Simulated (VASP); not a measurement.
A run of VASP 6.6.1 is set up as follows.

INCAR

```
SYSTEM = SrSi3Ni
  PREC = Accurate
  ENCUT = 520
  EDIFF = 1E-7
  ISMEAR = -1
  SIGMA = 0.05
  LREAL = .False.
  LASPH = .True.
  NELM = 100
  ALGO = Normal
  ISIF = 2
  LWAVE = .False.
  LCHARG = .False.
  ISPIN = 2
  MAGMOM = 0 1 0 0 0
  LORBIT = 11
  LMAXMIX = 4
  GGA = PE
  NBANDS = 28
```

The input KPOINTS:

```
regular mesh
0
Gamma
  9 9 9
  0 0 0
```

POSCAR

```
SrSi3Ni
1.0
   -2.0861694700      2.0861694700      4.8907969900
    2.0861694700     -2.0861694700      4.8907969900
    2.0861694700      2.0861694700     -4.8907969900
Sr Ni Si
1 1 3
Direct
    0.5988966800      0.5988966800      0.0000000000
    0.2447805600      0.2447805600      0.0000000000
    0.8499634300      0.3499634300      0.5000000000
    0.3499634300      0.8499634300      0.5000000000
    0.0020948800      0.0020948800      0.0000000000
```

Potentials or basis: VASP PAW PBE potentials, release 64 (Sr_sv, Ni, Si).

Launch:

```bash
$ cat potpaw_PBE.64/Sr_sv/POTCAR potpaw_PBE.64/Ni/POTCAR potpaw_PBE.64/Si/POTCAR > POTCAR
$ mpirun -np 1 vasp_std > vasp.out
```

Question: What does it give for the net moment?

Answer: 0.00 μB per cell.

Question: Predict the largest force.

Answer: 0.127 eV/Å.

Question: Predict the pressure.

Answer: 1.7 GPa.

Forces in eV/Å, atoms in the order of the input:
```
Sr   0.000  0.000  0.002
Ni   0.000  0.000 -0.127
Si   0.000  0.000  0.036
Si   0.000  0.000  0.036
Si   0.000  0.000  0.053
```

The PBE single point behind this (5 atoms in its input) took 10 min of wall time on one MPI rank of Intel Xeon Platinum 8488C (Sapphire Rapids). The host was shared with other jobs.
